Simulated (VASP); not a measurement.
# SrCd (Pm-3m) in VASP: a series of runs

The runs below take SrCd through single point, relaxation of cell and atoms, with r2SCAN.

Program: VASP 6.6.1. These are calculated values, not measurements. Logs are shortened: lines on timing, memory, paths and dates and some standing lists are left out, and cuts for length are marked.

## Step 1: The cell of the first run

The structure is cubic, space group Pm-3m (No. 221). The conventional cell has a = 4.030 Å, b = 4.030 Å, c = 4.030 Å, α = 90.00°, β = 90.00°, γ = 90.00°. Sr (site symmetry m-3m) has 8 Cd at 3.49 Å and 6 Sr at 4.03 Å within 4.6 Å. Cd (site symmetry m-3m) has 8 Sr at 3.49 Å and 6 Cd at 4.03 Å within 4.6 Å.

## Step 2: Single point, r2SCAN

The input, POSCAR:

```
SrCd
1.0
    4.0296849674      0.0000000000      0.0000000000
    0.0000000000      4.0296849674      0.0000000000
    0.0000000000      0.0000000000      4.0296849674
Sr Cd
1 1
Direct
    0.5000000000      0.5000000000      0.5000000000
    0.0000000000      0.0000000000      0.0000000000
```

The input, INCAR.step1:

```
SYSTEM = SrCd
  PREC = Accurate
  ENCUT = 520
  ISMEAR = -1
  SIGMA = 0.1
  LREAL = .FALSE.
  LASPH = .TRUE.
  NELM = 60
  NBANDS = 18
  GGA = PE
  ALGO = Normal
  EDIFF = 1E-4
  LWAVE = .TRUE.
  LCHARG = .FALSE.
```

The input, INCAR.step2:

```
SYSTEM = SrCd
  PREC = Accurate
  ENCUT = 520
  EDIFF = 1E-6
  ISMEAR = -1
  SIGMA = 0.1
  LREAL = .FALSE.
  LASPH = .TRUE.
  NELM = 60
  ALGO = Normal
  ISIF = 2
  LWAVE = .FALSE.
  LCHARG = .FALSE.
  METAGGA = R2SCAN
  LMIXTAU = .TRUE.
  NBANDS = 18
  ISTART = 1
```

The input, KPOINTS:

```
Automatic mesh
0
G
  5 5 5
  0 0 0
```

Potentials or basis: VASP PAW PBE potentials, release 64 (Sr_sv, Cd).

Command:

```console
cat potpaw_PBE.64/Sr_sv/POTCAR potpaw_PBE.64/Cd/POTCAR > POTCAR
cp INCAR.step1 INCAR
mpirun -np 1 vasp_std > vasp.out
cp INCAR.step2 INCAR
mpirun -np 1 vasp_std > vasp.out
```

OUTCAR:

```text
SYSTEM = SrCd
   PREC = Accurate
   ENCUT = 520
   EDIFF = 1E-6
   ISMEAR = -1
   LREAL = .FALSE.
   LASPH = .TRUE.
   NELM = 60
   ISIF = 2
   METAGGA = R2SCAN
   ISTART = 1

 ion  position               nearest neighbor table
   1  0.500  0.500  0.500-   2 3.49   2 3.49   2 3.49   2 3.49   2 3.49   2 3.49   2 3.49   2 3.49

   2  0.000  0.000  0.000-   1 3.49   1 3.49   1 3.49   1 3.49   1 3.49   1 3.49   1 3.49   1 3.49

  LATTYP: Found a simple cubic cell.
 ALAT       =     4.0296849674

  Lattice vectors:

 A1 = (   4.0296849674,   0.0000000000,   0.0000000000)
 A2 = (   0.0000000000,   4.0296849674,   0.0000000000)
 A3 = (   0.0000000000,   0.0000000000,   4.0296849674)

Analysis of symmetry for initial positions (statically):
=====================================================================
 Subroutine PRICEL returns:
 Original cell was already a primitive cell.

 Routine SETGRP: Setting up the symmetry group for a
 simple cubic supercell.

 Subroutine GETGRP returns: Found 48 space group operations
 (whereof 48 operations were pure point group operations)
 out of a pool of 48 trial point group operations.

The static configuration has the point symmetry O_h .

Analysis of symmetry for dynamics (positions and initial velocities):
=====================================================================
 Subroutine PRICEL returns:
 Original cell was already a primitive cell.

 Routine SETGRP: Setting up the symmetry group for a
 simple cubic supercell.

 Subroutine GETGRP returns: Found 48 space group operations
 (whereof 48 operations were pure point group operations)
 out of a pool of 48 trial point group operations.

The dynamic configuration has the point symmetry O_h .

 Subroutine INISYM returns: Found 48 space group operations
 (whereof 48 operations are pure point group operations),
 and found     1 'primitive' translations

----------------------------------------------------------------------------------------

                                     Primitive cell

  volume of cell :      65.4355

  direct lattice vectors                    reciprocal lattice vectors
     4.029684967  0.000000000  0.000000000     0.248158357  0.000000000  0.000000000
     0.000000000  4.029684967  0.000000000     0.000000000  0.248158357  0.000000000
     0.000000000  0.000000000  4.029684967     0.000000000  0.000000000  0.248158357

  length of vectors
     4.029684967  4.029684967  4.029684967     0.248158357  0.248158357  0.248158357

  position of ions in fractional coordinates (direct lattice)
     0.500000000  0.500000000  0.500000000
     0.000000000  0.000000000  0.000000000

  ion indices of the primitive-cell ions
   primitive index   ion index
                 1           1
                 2           2

----------------------------------------------------------------------------------------

 KPOINTS: Automatic mesh

Automatic generation of k-mesh.
 Grid dimensions read from file:
 generate k-points for:    5    5    5

 Generating k-lattice:

  Cartesian coordinates                     Fractional coordinates (reciprocal lattice)
     0.049631671  0.000000000  0.000000000     0.200000000  0.000000000  0.000000000
     0.000000000  0.049631671  0.000000000     0.000000000  0.200000000  0.000000000
     0.000000000  0.000000000  0.049631671     0.000000000  0.000000000  0.200000000

  Length of vectors
     0.049631671  0.049631671  0.049631671

  Shift w.r.t. Gamma in fractional coordinates (k-lattice)
     0.000000000  0.000000000  0.000000000

 Subroutine IBZKPT returns following result:
 ===========================================

 Found     10 irreducible k-points:

 Following reciprocal coordinates:
            Coordinates               Weight
  0.000000  0.000000  0.000000      1.000000
  0.200000  0.000000  0.000000      6.000000
  0.400000  0.000000  0.000000      6.000000
  0.200000  0.200000  0.000000     12.000000
  0.400000  0.200000  0.000000     24.000000
  0.400000  0.400000  0.000000     12.000000
  0.200000  0.200000  0.200000      8.000000
  0.400000  0.200000  0.200000     24.000000
  0.400000  0.400000  0.200000     24.000000
  0.400000  0.400000  0.400000      8.000000
   k-points           NKPTS =     10   k-points in BZ     NKDIM =     10   number of bands    NBANDS=     18
   number of dos      NEDOS =    301   number of ions     NIONS =      2
   total plane-waves  NPLWV =  27000
   dimension x,y,z NGX =    30 NGY =   30 NGZ =   30
   dimension x,y,z NGXF=    60 NGYF=   60 NGZF=   60
   ions per type =               1   1
   NGX,Y,Z   is equivalent  to a cutoff of  12.38, 12.38, 12.38 a.u.
   NGXF,Y,Z  is equivalent  to a cutoff of  24.75, 24.75, 24.75 a.u.
 SYSTEM =  SrCd
   PREC   = accura    normal or accurate (medium, high low for compatibility)
   ISTART =      1    job   : 0-new  1-cont  2-samecut
   ICHARG =      0    charge: 1-file 2-atom 10-const
   ISPIN  =      1    spin polarized calculation?
   LNONCOLLINEAR =      F non collinear calculations
   LSORBIT =      F    spin-orbit coupling
   LASPH  =      T    aspherical Exc in radial PAW
   ENCUT  =  520.0 eV  38.22 Ry    6.18 a.u.   7.49  7.49  7.49*2*pi/ulx,y,z
   NELM   =     60;   NELMIN=  2; NELMDL=  0     # of ELM steps
   EDIFF  = 0.1E-05   stopping-criterion for ELM
   LREAL  =      F    real-space projection
   EDIFFG = 0.1E-04   stopping-criterion for IOM
   NSW    =      0    number of steps for IOM
   IBRION =     -1    ionic relax: 0-MD 1-quasi-New 2-CG
   NFREE  =      0    steps in history (QN), initial steepest desc. (CG)
   ISIF   =      2    stress and relaxation
   ISYM   =      2    0-nonsym 1-usesym 2-fastsym
   POTIM  = 0.5000    time-step for ionic-motion
   TEBEG  =    0.0;   TEEND  =   0.0 temperature during run
   PSTRESS=    0.0 pullay stress
   NELECT =      22.0000    total number of electrons
   NUPDOWN=      -1.0000    fix difference up-down
   EMIN   =  10.00;   EMAX   =-10.00  energy-range for DOS
   EFERMI =   0.00;   METHOD = LEGACY
   ISMEAR =    -1;   SIGMA  =   0.10  broadening in eV -4-tet -1-fermi 0-gaus
   EFERMI_NEDOS =   21; number of points for ismear=-14 and -15
   IALGO  =     38    algorithm
   IMIX   =      4    mixing-type and parameters
     AMIX     =   0.40;   BMIX     =  1.00
     AMIX_MAG =   1.60;   BMIX_MAG =  1.00
  volume/ion in A,a.u.               =      32.72       220.79
  Fermi-wavevector in a.u.,A,eV,Ry     =   1.138356  2.151180 17.631158  1.295854
  Thomas-Fermi vector in A             =   2.275060
   LORBIT       =      0    0 simple, 1 ext, 2 COOP (PROOUT), +10 PAW based schemes
   METAGGA = R2SCAN    functional components
   LHFCALC =     F    Hartree Fock is set to
   AEXX    =    0.0000 exact exchange contribution
   IVDW    =     0    specifies the selected vdW correction
   LEPSILON=     F    determine dielectric tensor
   LRPA    =     F    only Hartree local field effects (RPA)
 non-spin polarized calculation
  energy-cutoff  :      520.00
  volume of cell :       65.44
 maximum number of plane-waves:      1791
 NGX is ok and might be reduce to    30
   NGX = 15   NGY = 15   NGZ = 15

 number of electron      21.9999991 magnetization

 Free energy of the ion-electron system (eV)
  ---------------------------------------------------
  ext. energy  EPLUGINS =         0.00000000
  ---------------------------------------------------
  free energy    TOTEN  =       -35.96901572 eV

  energy without entropy =      -35.92271480  energy(sigma->0) =      -35.94586526

 E-fermi :   2.0981     XC(G=0):  -9.6329

 val. band max:        1.9860272610   @ k =   0.4000   0.4000   0.2000
 cond. band min:       2.2047420388   @ k =   0.4000   0.4000   0.0000
 fundamental gap:      0.2187147779
 Fermi energy:         2.0981259855

 k-point     1 :       0.0000    0.0000    0.0000
  band No.  band energies     occupation
      1     -35.0901      2.00000
      2     -16.4124      2.00000
      3     -16.4124      2.00000
      4     -16.4124      2.00000
      5      -6.8214      2.00000
      6      -6.8214      2.00000
[... 10 lines left out ...]
     17       7.7385      0.00000
     18       7.7385      0.00000

 k-point     2 :       0.2000    0.0000    0.0000
  band No.  band energies     occupation
      1     -35.0863      2.00000
      2     -16.4860      2.00000
      3     -16.4068      2.00000
      4     -16.4068      2.00000
      5      -6.8122      2.00000
      6      -6.7603      2.00000
[... 10 lines left out ...]
     17       8.8976      0.00000
     18       8.8976      0.00000

 k-point     3 :       0.4000    0.0000    0.0000
  band No.  band energies     occupation
      1     -35.0801      2.00000
      2     -16.6018      2.00000
      3     -16.3977      2.00000
      4     -16.3977      2.00000
      5      -6.7973      2.00000
      6      -6.6980      2.00000
[... 10 lines left out ...]
     17       9.6856      0.00000
     18      10.8263      0.00000

 k-point     4 :       0.2000    0.2000    0.0000
  band No.  band energies     occupation
      1     -35.0825      2.00000
      2     -16.4829      2.00000
      3     -16.4724      2.00000
      4     -16.4005      2.00000
      5      -6.7817      2.00000
      6      -6.7237      2.00000
[... 10 lines left out ...]
     17       8.1044      0.00000
     18       9.8881      0.00000

 k-point     5 :       0.4000    0.2000    0.0000
  band No.  band energies     occupation
      1     -35.0765      2.00000
      2     -16.5896      2.00000
      3     -16.4641      2.00000
      4     -16.3904      2.00000
      5      -6.7644      2.00000
      6      -6.7385      2.00000
[... 10 lines left out ...]
     17       8.9096      0.00000
     18      10.3139      0.00000

 k-point     6 :       0.4000    0.4000    0.0000
  band No.  band energies     occupation
      1     -35.0706      2.00000
      2     -16.5713      2.00000
      3     -16.5674      2.00000
      4     -16.3786      2.00000
      5      -6.7997      2.00000
      6      -6.7389      2.00000
[... 10 lines left out ...]
     17       8.6888      0.00000
     18       9.4265      0.00000

 k-point     7 :       0.2000    0.2000    0.2000
  band No.  band energies     occupation
      1     -35.0788      2.00000
      2     -16.4771      2.00000
      3     -16.4659      2.00000
      4     -16.4659      2.00000
      5      -6.7195      2.00000
      6      -6.7195      2.00000
[... 10 lines left out ...]
     17       9.0242      0.00000
     18       9.0242      0.00000

 k-point     8 :       0.4000    0.2000    0.2000
  band No.  band energies     occupation
      1     -35.0728      2.00000
      2     -16.5788      2.00000
      3     -16.4577      2.00000
      4     -16.4554      2.00000
      5      -6.7530      2.00000
      6      -6.7191      2.00000
[... 10 lines left out ...]
     17       8.7569      0.00000
     18      10.5195      0.00000

 k-point     9 :       0.4000    0.4000    0.2000
  band No.  band energies     occupation
      1     -35.0670      2.00000
      2     -16.5626      2.00000
      3     -16.5598      2.00000
      4     -16.4442      2.00000
      5      -6.7850      2.00000
      6      -6.7336      2.00000
[... 10 lines left out ...]
     17       8.9374      0.00000
     18       9.6612      0.00000

 k-point    10 :       0.4000    0.4000    0.4000
  band No.  band energies     occupation
      1     -35.0612      2.00000
      2     -16.5488      2.00000
      3     -16.5475      2.00000
      4     -16.5475      2.00000
      5      -6.7657      2.00000
      6      -6.7475      2.00000
[... 10 lines left out ...]
     17       9.6004      0.00000
     18       9.6004      0.00000

------------------------ aborting loop because EDIFF is reached ----------------------------------------

  FORCE on cell =-STRESS in cart. coord.  units (eV):
  Direction    XX          YY          ZZ          XY          YZ          ZX
  --------------------------------------------------------------------------------------
  -------------------------------------------------------------------------------------
  Total        0.0221930      0.0221930      0.0221930      0.0000000     -0.0000000      0.0000000
  in kB        0.5433921      0.5433921      0.5433921      0.0000000     -0.0000000      0.0000000
  external PRESSURE =       0.5433921 kB  Pullay stress =       0.0000000 kB

 VOLUME and BASIS-vectors are now :
 -----------------------------------------------------------------------------
  energy-cutoff  :      520.00
  volume of cell :       65.44
      direct lattice vectors                 reciprocal lattice vectors
     4.029684967  0.000000000  0.000000000     0.248158357  0.000000000  0.000000000
     0.000000000  4.029684967  0.000000000     0.000000000  0.248158357  0.000000000
     0.000000000  0.000000000  4.029684967     0.000000000  0.000000000  0.248158357

 POSITION                                       TOTAL-FORCE (eV/Angst)
 -----------------------------------------------------------------------------------
      2.01484      2.01484      2.01484         0.000000      0.000000      0.000000
      0.00000      0.00000      0.00000         0.000000      0.000000      0.000000
 -----------------------------------------------------------------------------------
    total drift:                               -0.000000      0.000000     -0.000000

  FREE ENERGIE OF THE ION-ELECTRON SYSTEM (eV)
  ---------------------------------------------------
  free  energy   TOTEN  =       -35.9690157183 eV

  energy  without entropy=      -35.9227147997  energy(sigma->0) =      -35.94586526
```

It took 27 s on 1 thread of AMD EPYC 9R45 (Zen 5), shared host; peak memory 0.14 GiB.

What came out:

```yaml
Free_energy: -35.9690 eV
Pressure: 0.1 GPa
Band_gap_on_the_k_mesh: zero (bands 11 and 12 overlap by 2.17 eV)
```

Caveat: the PAW data sets were made with another functional, which shifts forces and pressure a little.

(Continued in part 2 of 2.)

The gap in the log of VASP goes by the Fermi energy; the results here count the filled bands.